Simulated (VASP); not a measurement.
# Al96N96F (a cell with a defect) in VASP: single point with PBE

Aim: the single point of Al96N96F (a cell with a defect) with PBE.

Everything below comes from runs of VASP 6.6.1. Logs are shortened: lines on timing, memory, paths and dates and some standing lists are left out, and cuts for length are marked.

### Step 1. The cell of the first run

The cell holds a defect, 193 atoms: a = 12.519 Å, b = 12.519 Å, c = 15.052 Å, α = 90.00°, β = 90.00°, γ = 120.00°.

### Step 2. Single point, PBE, collinear spin

File INCAR:

```
SYSTEM = Al96N96F
PREC = Accurate
ENCUT = 520
EDIFF = 1E-6
ISMEAR = -1
SIGMA = 0.01
LREAL = Auto
LASPH = .TRUE.
NELM = 200
ALGO = Normal
ISIF = 2
LWAVE = .FALSE.
LCHARG = .FALSE.
ISPIN = 2
MAGMOM = 0.005 0.005 0.005 0.005 0.005 0.005 0.005 0.005 0.005 0.005 0.005 0.005 0.005 0.005 0.005 0.005 0.005 0.005 0.005 0.005 0.005 0.005 0.005 0.005 0.005 0.005 0.005 0.005 0.005 0.005 0.005 0.005 0.005 0.005 0.005 0.005 0.005 0.005 0.005 0.005 0.005 0.005 0.005 0.005 0.005 0.005 0.005 0.005 0.005 0.005 0.005 0.005 0.005 0.005 0.005 0.005 0.005 0.005 0.005 0.005 0.005 0.005 0.005 0.005 0.005 0.005 0.005 0.005 0.005 0.005 0.005 0.005 0.005 0.005 0.005 0.005 0.005 0.005 0.005 0.005 0.005 0.005 0.005 0.005 0.005 0.005 0.005 0.005 0.005 0.005 0.005 0.005 0.005 0.005 0.005 0.005 0.005 0.005 0.005 0.005 0.005 0.005 0.005 0.005 0.005 0.005 0.005 0.005 0.005 0.005 0.005 0.005 0.005 0.005 0.005 0.005 0.005 0.005 0.005 0.005 0.005 0.005 0.005 0.005 0.005 0.005 0.005 0.005 0.005 0.005 0.005 0.005 0.005 0.005 0.005 0.005 0.005 0.005 0.005 0.005 0.005 0.005 0.005 0.005 0.005 0.005 0.005 0.005 0.005 0.005 0.005 0.005 0.005 0.005 0.005 0.005 0.005 0.005 0.005 0.005 0.005 0.005 0.005 0.005 0.005 0.005 0.005 0.005 0.005 0.005 0.005 0.005 0.005 0.005 0.005 0.005 0.005 0.005 0.005 0.005 0.005 0.005 0.005 0.005 0.005 0.005 0.005 0.005 0.005 0.005 0.005 0.005 0.005
LORBIT = 11
NUPDOWN = 1.0
GGA = PE
NBANDS = 494
GGA_COMPAT = .FALSE.
NCORE = 4
```

File KPOINTS:

```
regular mesh
0
G
  1 1 1
  0 0 0
```

File POSCAR:

```
Al96N96F
1.0
   12.5190278300      0.0000001200      0.0000000000
   -6.2595140100     10.8417960700      0.0000000000
    0.0000000000      0.0000000000     15.0522098900
Al N F
96 96 1
Direct
    0.1654038472      0.0817434652      0.1665993909
    0.0836558153      0.1664599646      0.3337112648
    0.1664298522      0.0827583340      0.5002201042
    0.0835195650      0.1665533071      0.6668859970
    0.1667570136      0.0832260609      0.8335219939
    0.0835742162      0.1666584557      0.9998356461
[... 185 lines left out ...]
    0.8341652841      0.9169416982      0.7928204621
    0.5606106990      0.5577039905      0.1016701874
```

Potentials or basis: VASP PAW PBE potentials, release 64 (Al, N, F).

Run with:

```console
$ cat potpaw_PBE.64/Al/POTCAR potpaw_PBE.64/N/POTCAR potpaw_PBE.64/F/POTCAR > POTCAR
$ mpirun -np 8 vasp_gam > vasp.out
```

OUTCAR:

```text
SYSTEM = Al96N96F
   PREC = Accurate
   ENCUT = 520
   EDIFF = 1E-6
   ISMEAR = -1
   LREAL = Auto
   LASPH = .TRUE.
   NELM = 200
   ISIF = 2
   ISPIN = 2
   LORBIT = 11
   NUPDOWN = 1.0
   GGA = PE

 ion  position               nearest neighbor table
   1  0.165  0.082  0.167- 122 1.89  98 1.90 116 1.90  97 1.92  24 3.08  20 3.09   6 3.09  30 3.09
                            26 3.10   2 3.10  73 3.11  19 3.12  31 3.13  25 3.14   7 3.14  91 3.14
   2  0.084  0.166  0.334- 103 1.90  97 1.90 169 1.90 100 1.91  73 3.08   9 3.09   3 3.09   7 3.09
                            75 3.09   1 3.10  92 3.12  26 3.12  32 3.13  74 3.13   8 3.13  20 3.13
   3  0.166  0.083  0.500- 100 1.90 124 1.90 118 1.90  99 1.91   2 3.09  22 3.09  26 3.09   4 3.09
                            28 3.10  20 3.10  27 3.12  75 3.13  33 3.13  21 3.13  93 3.13   9 3.13
   4  0.084  0.167  0.667- 171 1.90 105 1.90  99 1.90 102 1.91  75 3.09  77 3.09  11 3.09   5 3.09
                             3 3.09   9 3.09  28 3.13  34 3.13  10 3.13  94 3.13  22 3.13  76 3.13
   5  0.167  0.083  0.834- 102 1.90 126 1.90 120 1.90 101 1.91   6 3.09  28 3.09   4 3.09  24 3.09
                            30 3.09  22 3.09  77 3.13  29 3.13  11 3.13  23 3.13  95 3.13  35 3.13
   6  0.084  0.167  1.000- 107 1.90 173 1.90 101 1.90  98 1.92  73 3.08   5 3.09  11 3.09  77 3.09
                             7 3.09   1 3.09  36 3.13  30 3.13  12 3.13  24 3.13  78 3.13  96 3.13
   7  0.166  0.333  0.167- 128 1.88  98 1.90 104 1.90 103 1.92  32 3.08  36 3.09   2 3.09   6 3.09
                             8 3.09  12 3.10  73 3.10  37 3.10  79 3.10   1 3.14  31 3.15  13 3.15
   8  0.083  0.416  0.334- 109 1.90 103 1.90 175 1.90 106 1.91   9 3.08  79 3.09  15 3.09  13 3.09
                            81 3.09   7 3.09  80 3.12  74 3.12  38 3.13   2 3.13  32 3.13  14 3.14
   9  0.167  0.333  0.500- 106 1.90 100 1.90 130 1.90 105 1.91   8 3.08   2 3.09  34 3.09  10 3.09
[... 89 lines left out ...]
  54  0.584  0.166  1.000- 149 1.90 125 1.90 155 1.90 146 1.92  55 3.07  29 3.09  53 3.09  59 3.09
                            25 3.10  49 3.10  72 3.12  78 3.12  60 3.12  84 3.12  48 3.13  30 3.14
  55  0.669  0.322  0.169- 152 1.81 146 1.86 176 1.90 151 1.91  61 2.92  49 2.96  50 3.03  79 3.05
                            80 3.06  54 3.07  25 3.09  84 3.11  56 3.14  85 3.17  60 3.19  31 3.22
  56  0.582  0.413  0.334- 127 1.89 154 1.90 151 1.91 157 1.93  61 2.93  33 3.07  57 3.08  31 3.10
                            63 3.10  26 3.11  50 3.11  32 3.13  80 3.14  55 3.14  86 3.16  62 3.17
  57  0.667  0.333  0.500- 148 1.90 178 1.90 154 1.90 153 1.91  56 3.08  50 3.08  52 3.09  80 3.09
                            82 3.09  58 3.09  51 3.13  87 3.13  81 3.13  63 3.13  27 3.13  33 3.14
  58  0.583  0.416  0.667- 129 1.90 153 1.90 159 1.90 156 1.91  59 3.09  65 3.09  57 3.09  63 3.09
                            33 3.09  35 3.10  34 3.13  28 3.13  52 3.13  88 3.13  64 3.13  82 3.13
  59  0.667  0.333  0.833- 150 1.90 180 1.90 156 1.90 155 1.91  82 3.09  52 3.09  58 3.09  84 3.09
                            54 3.09  60 3.10  89 3.13  35 3.13  29 3.13  53 3.13  83 3.13  65 3.14
  60  0.584  0.416  0.001- 155 1.90 131 1.91 161 1.94 152 1.95 193 2.47  61 2.99  31 3.09  59 3.10
                            35 3.10  90 3.11  84 3.11  65 3.12  54 3.12  30 3.13  36 3.15  55 3.19
  61  0.674  0.558  0.171- 193 1.76 182 1.85 157 1.87 152 1.88  85 2.90  55 2.92  56 2.93  60 2.99
                            86 3.02  31 3.06  90 3.13  91 3.24  62 3.26
  62  0.582  0.667  0.332- 133 1.90 163 1.91 160 1.92 157 1.92  39 3.10  69 3.11  63 3.12  32 3.13
                            68 3.13  38 3.13  67 3.13  37 3.14  86 3.14  92 3.15  56 3.17  61 3.26
  63  0.666  0.583  0.500- 184 1.90 154 1.90 160 1.90 159 1.91  64 3.09  86 3.09  58 3.09  88 3.09
                            56 3.10  62 3.12  39 3.13  69 3.13  33 3.13  87 3.13  57 3.13  93 3.14
  64  0.583  0.666  0.666- 135 1.90 165 1.90 159 1.90 162 1.91  71 3.08  65 3.09  63 3.09  69 3.09
                            41 3.09  39 3.09  34 3.13  40 3.13  70 3.13  58 3.13  88 3.13  94 3.13
  65  0.667  0.584  0.833- 161 1.89 162 1.90 156 1.91 186 1.91  90 3.06  88 3.09  64 3.09  58 3.09
                            60 3.12  35 3.13  95 3.13  89 3.13  71 3.13  41 3.13  59 3.14  66 3.14
  66  0.580  0.671  0.999- 137 1.90 167 1.91 158 1.94 161 1.98 193 2.03  72 3.05  41 3.07  42 3.08
                            71 3.08  96 3.12  37 3.12  65 3.14  36 3.14  90 3.19  60 3.23  67 3.24
  67  0.673  0.851  0.171- 158 1.80 188 1.88 163 1.89 164 1.90  49 2.97  68 2.99  73 3.01  92 3.03
                            72 3.08  43 3.12  96 3.12  62 3.13  91 3.15  66 3.24  37 3.32
  68  0.582  0.917  0.335- 139 1.90 145 1.90 163 1.90 166 1.91  67 2.99  45 3.08  69 3.08  51 3.08
                            50 3.10  49 3.11  44 3.12  43 3.12  62 3.13  38 3.13  74 3.14  92 3.16
  69  0.666  0.833  0.500- 166 1.90 190 1.90 160 1.91 165 1.91  92 3.08  68 3.08  64 3.09  94 3.09
                            70 3.09  62 3.11  63 3.13  39 3.13  51 3.13  93 3.13  45 3.14  75 3.14
  70  0.583  0.916  0.666- 147 1.90 141 1.90 165 1.91 168 1.91  71 3.07  51 3.08  45 3.09  53 3.09
                            69 3.09  47 3.09  46 3.13  40 3.13  52 3.13  64 3.13  76 3.13  94 3.14
  71  0.667  0.834  0.831- 167 1.89 168 1.90 192 1.90 162 1.91  70 3.07  94 3.07  64 3.08  66 3.08
                            96 3.09  72 3.11  53 3.12  77 3.12  95 3.13  47 3.13  65 3.13  41 3.15
  72  0.584  0.917  1.000- 167 1.90 143 1.90 149 1.91 164 1.92  66 3.05  67 3.08  53 3.09  47 3.09
                            43 3.10  71 3.11  96 3.12  54 3.12  78 3.12  49 3.13  48 3.14  42 3.15
  73  0.919  0.085  0.167-  98 1.89 170 1.90 188 1.90 169 1.92  67 3.01   2 3.08   6 3.08   7 3.10
                            78 3.10  74 3.10   1 3.11  79 3.11  92 3.11  96 3.11  91 3.14  49 3.14
  74  0.834  0.166  0.334- 145 1.90 175 1.90 169 1.90 172 1.91  49 3.08  75 3.08  81 3.09  51 3.09
                            79 3.09  73 3.10  80 3.12  92 3.12   8 3.12   2 3.13  50 3.14  68 3.14
  75  0.917  0.083  0.501- 100 1.90 172 1.90 190 1.90 171 1.91  92 3.08  94 3.08  74 3.08   4 3.09
                            76 3.09   2 3.09   3 3.13  81 3.13   9 3.13  51 3.13  93 3.13  69 3.14
  76  0.833  0.166  0.667- 177 1.90 147 1.90 171 1.90 174 1.91  53 3.08  81 3.08  51 3.09  77 3.09
[... 100 lines left out ...]
 156  0.583  0.416  0.794-  35 1.90  59 1.90  65 1.91  58 1.91
 157  0.665  0.581  0.292-  61 1.87  62 1.92  56 1.93  86 1.93
 158  0.554  0.715  0.117-  67 1.80  37 1.88  66 1.94
 159  0.666  0.583  0.627-  64 1.90  58 1.90  88 1.90  63 1.91
 160  0.583  0.666  0.459-  63 1.90  69 1.91  39 1.91  62 1.92
 161  0.667  0.585  0.959-  90 1.88  65 1.89  60 1.94  66 1.98
 162  0.583  0.667  0.793-  65 1.90  71 1.91  41 1.91  64 1.91
 163  0.668  0.836  0.296-  67 1.89  92 1.90  68 1.90  62 1.91
 164  0.583  0.925  0.127-  49 1.85  67 1.90  43 1.91  72 1.92
[... 27 lines left out ...]
 192  0.834  0.917  0.793-  95 1.90  71 1.90  77 1.90  94 1.91
[... 151 lines left out ...]
   EFERMI_NEDOS =   21; number of points for ismear=-14 and -15
   IALGO  =     38    algorithm
   IMIX   =      4    mixing-type and parameters
     AMIX     =   0.40;   BMIX     =  1.00
     AMIX_MAG =   1.60;   BMIX_MAG =  1.00
  volume/ion in A,a.u.               =      10.59        71.44
  Fermi-wavevector in a.u.,A,eV,Ry     =   1.185090  2.239496 19.108546  1.404438
  Thomas-Fermi vector in A             =   2.321291
   LORBIT       =     11    0 simple, 1 ext, 2 COOP (PROOUT), +10 PAW based schemes
   GGA     = PE    functional components
   LHFCALC =     F    Hartree Fock is set to
   AEXX    =    0.0000 exact exchange contribution
   IVDW    =     0    specifies the selected vdW correction
   LEPSILON=     F    determine dielectric tensor
   LRPA    =     F    only Hartree local field effects (RPA)
 spin polarized calculation
  energy-cutoff  :      520.00
  volume of cell :     2043.02
 maximum number of plane-waves:     27553
 NGX is ok and might be reduce to    96
   NGX = 47   NGY = 47   NGZ = 55

 number of electron     774.9999963 magnetization       0.9998154

 Free energy of the ion-electron system (eV)
  ---------------------------------------------------
  ext. energy  EPLUGINS =         0.00000000
  ---------------------------------------------------
  free energy    TOTEN  =     -1427.76518378 eV

  energy without entropy =    -1427.76518378  energy(sigma->0) =    -1427.76518378

 E-fermi :   6.3324     XC(G=0): -10.8441

 val. band max:        6.8456290666   @ k =   0.0000   0.0000   0.0000
 cond. band min:       8.2076981650   @ k =   0.0000   0.0000   0.0000
 fundamental gap:      1.3620690984
 Fermi energy:         7.1783677451

 spin component 1

 k-point     1 :       0.0000    0.0000    0.0000
  band No.  band energies     occupation
      1     -18.4948      1.00000
      2      -9.0804      1.00000
      3      -8.6863      1.00000
      4      -8.6615      1.00000
      5      -8.4510      1.00000
      6      -8.3731      1.00000
[... 391 lines left out ...]
    398      11.5003      0.00000
    399      11.5615      0.00000
 Fermi energy:         6.3323687269

 spin component 2

 k-point     1 :       0.0000    0.0000    0.0000
  band No.  band energies     occupation
      1     -18.3014      1.00000
      2      -9.0737      1.00000
      3      -8.6786      1.00000
      4      -8.6539      1.00000
      5      -8.4017      1.00000
      6      -8.3694      1.00000
[... 391 lines left out ...]
    398      11.5072      0.00000
    399      11.5663      0.00000
 [bands above 399 left out]

------------------------ aborting loop because EDIFF is reached ----------------------------------------

  FORCE on cell =-STRESS in cart. coord.  units (eV):
  Direction    XX          YY          ZZ          XY          YZ          ZX
  --------------------------------------------------------------------------------------
  -------------------------------------------------------------------------------------
  Total       15.7239864     16.0110026      1.7993211     -4.3656422     -1.1473590      0.2464488
  in kB       12.3310806     12.5561647      1.4110654     -3.4236283     -0.8997830      0.1932703
  external PRESSURE =       8.7661036 kB  Pullay stress =       0.0000000 kB

 VOLUME and BASIS-vectors are now :
 -----------------------------------------------------------------------------
  energy-cutoff  :      520.00
  volume of cell :     2043.02
      direct lattice vectors                 reciprocal lattice vectors
    12.519027830  0.000000120  0.000000000     0.079878407  0.046117820  0.000000000
    -6.259514010 10.841796070  0.000000000    -0.000000001  0.092235640  0.000000000
     0.000000000  0.000000000 15.052209890     0.000000000  0.000000000  0.066435428

 POSITION                                       TOTAL-FORCE (eV/Angst)
 -----------------------------------------------------------------------------------
      1.55902      0.88625      2.50769         0.000234     -0.000850      0.000620
      0.00533      1.80473      5.02309         0.003134      0.001182     -0.006851
      1.56551      0.89725      7.52942         0.000584     -0.003889     -0.000395
      0.00304      1.80574     10.03811        -0.001640      0.000980      0.001942
      1.56668      0.90232     12.54635        -0.000178     -0.000831     -0.004679
      0.00307      1.80688     15.04974         0.000297     -0.000556     -0.000574
[... 185 lines left out ...]
      4.70333      9.94130     11.93370        -0.000249     -0.000629     -0.001265
      3.52735      6.04651      1.53036         0.001798      0.040603      0.050670
 -----------------------------------------------------------------------------------
    total drift:                               -0.006564     -0.074276      0.017717

  FREE ENERGIE OF THE ION-ELECTRON SYSTEM (eV)
  ---------------------------------------------------
  free  energy   TOTEN  =     -1427.7651837847 eV

  energy  without entropy=    -1427.7651837847  energy(sigma->0) =    -1427.76518378

 total charge

# of ion       s       p       d       tot
------------------------------------------
    1        0.365   0.433   0.000   0.798
    2        0.365   0.433   0.000   0.798
    3        0.365   0.431   0.000   0.796
    4        0.365   0.432   0.000   0.796
    5        0.365   0.431   0.000   0.796
    6        0.365   0.432   0.000   0.797
[... 185 lines left out ...]
  192        1.220   2.633   0.000   3.853
  193        1.761   4.426   0.000   6.187
--------------------------------------------------
tot        154.030 298.360   0.000 452.390

 magnetization (x)

# of ion       s       p       d       tot
------------------------------------------
    1        0.000  -0.000   0.000   0.000
    2        0.000   0.000   0.000   0.000
    3        0.000   0.000   0.000   0.000
    4        0.000   0.000   0.000   0.000
    5       -0.000   0.000   0.000   0.000
    6       -0.000   0.000   0.000  -0.000
[... 185 lines left out ...]
  192       -0.000   0.000   0.000   0.000
  193        0.005   0.100   0.000   0.104
--------------------------------------------------
tot          0.029   0.719   0.000   0.748
```

Run time: 8.7 min. Hardware: 8 MPI ranks of Intel Xeon Platinum 8375C at 2.90GHz (Ice Lake), shared host; peak memory 0.55 GiB.

Results:

```
Free energy                                           : -1427.7652 eV
Pressure                                              : 0.9 GPa
Largest force                                         : 0.075 eV/Å
Net moment                                            : 1.00 μB per cell
Site moments                                          : Al +0.00, -0.00, +0.01, -0.01 (each value once); N +0.00, -0.00, +0.01, +0.02, +0.48, +0.10 (each value once); F +0.10 μB
Valence electrons inside the program's atomic spheres : Al 0.80, 0.82, 0.78, 0.79, 0.83, 0.84, 0.76, 0.85, 0.81 (each value once); N 3.85, 3.86, 3.84, 3.87, 3.88, 3.78, 3.83 (each value once); F 6.19
```

Caveat: the k points lie up to 0.58 Å⁻¹ apart; the total moment is fixed, so each spin has its own Fermi level and the state may be an excited one.
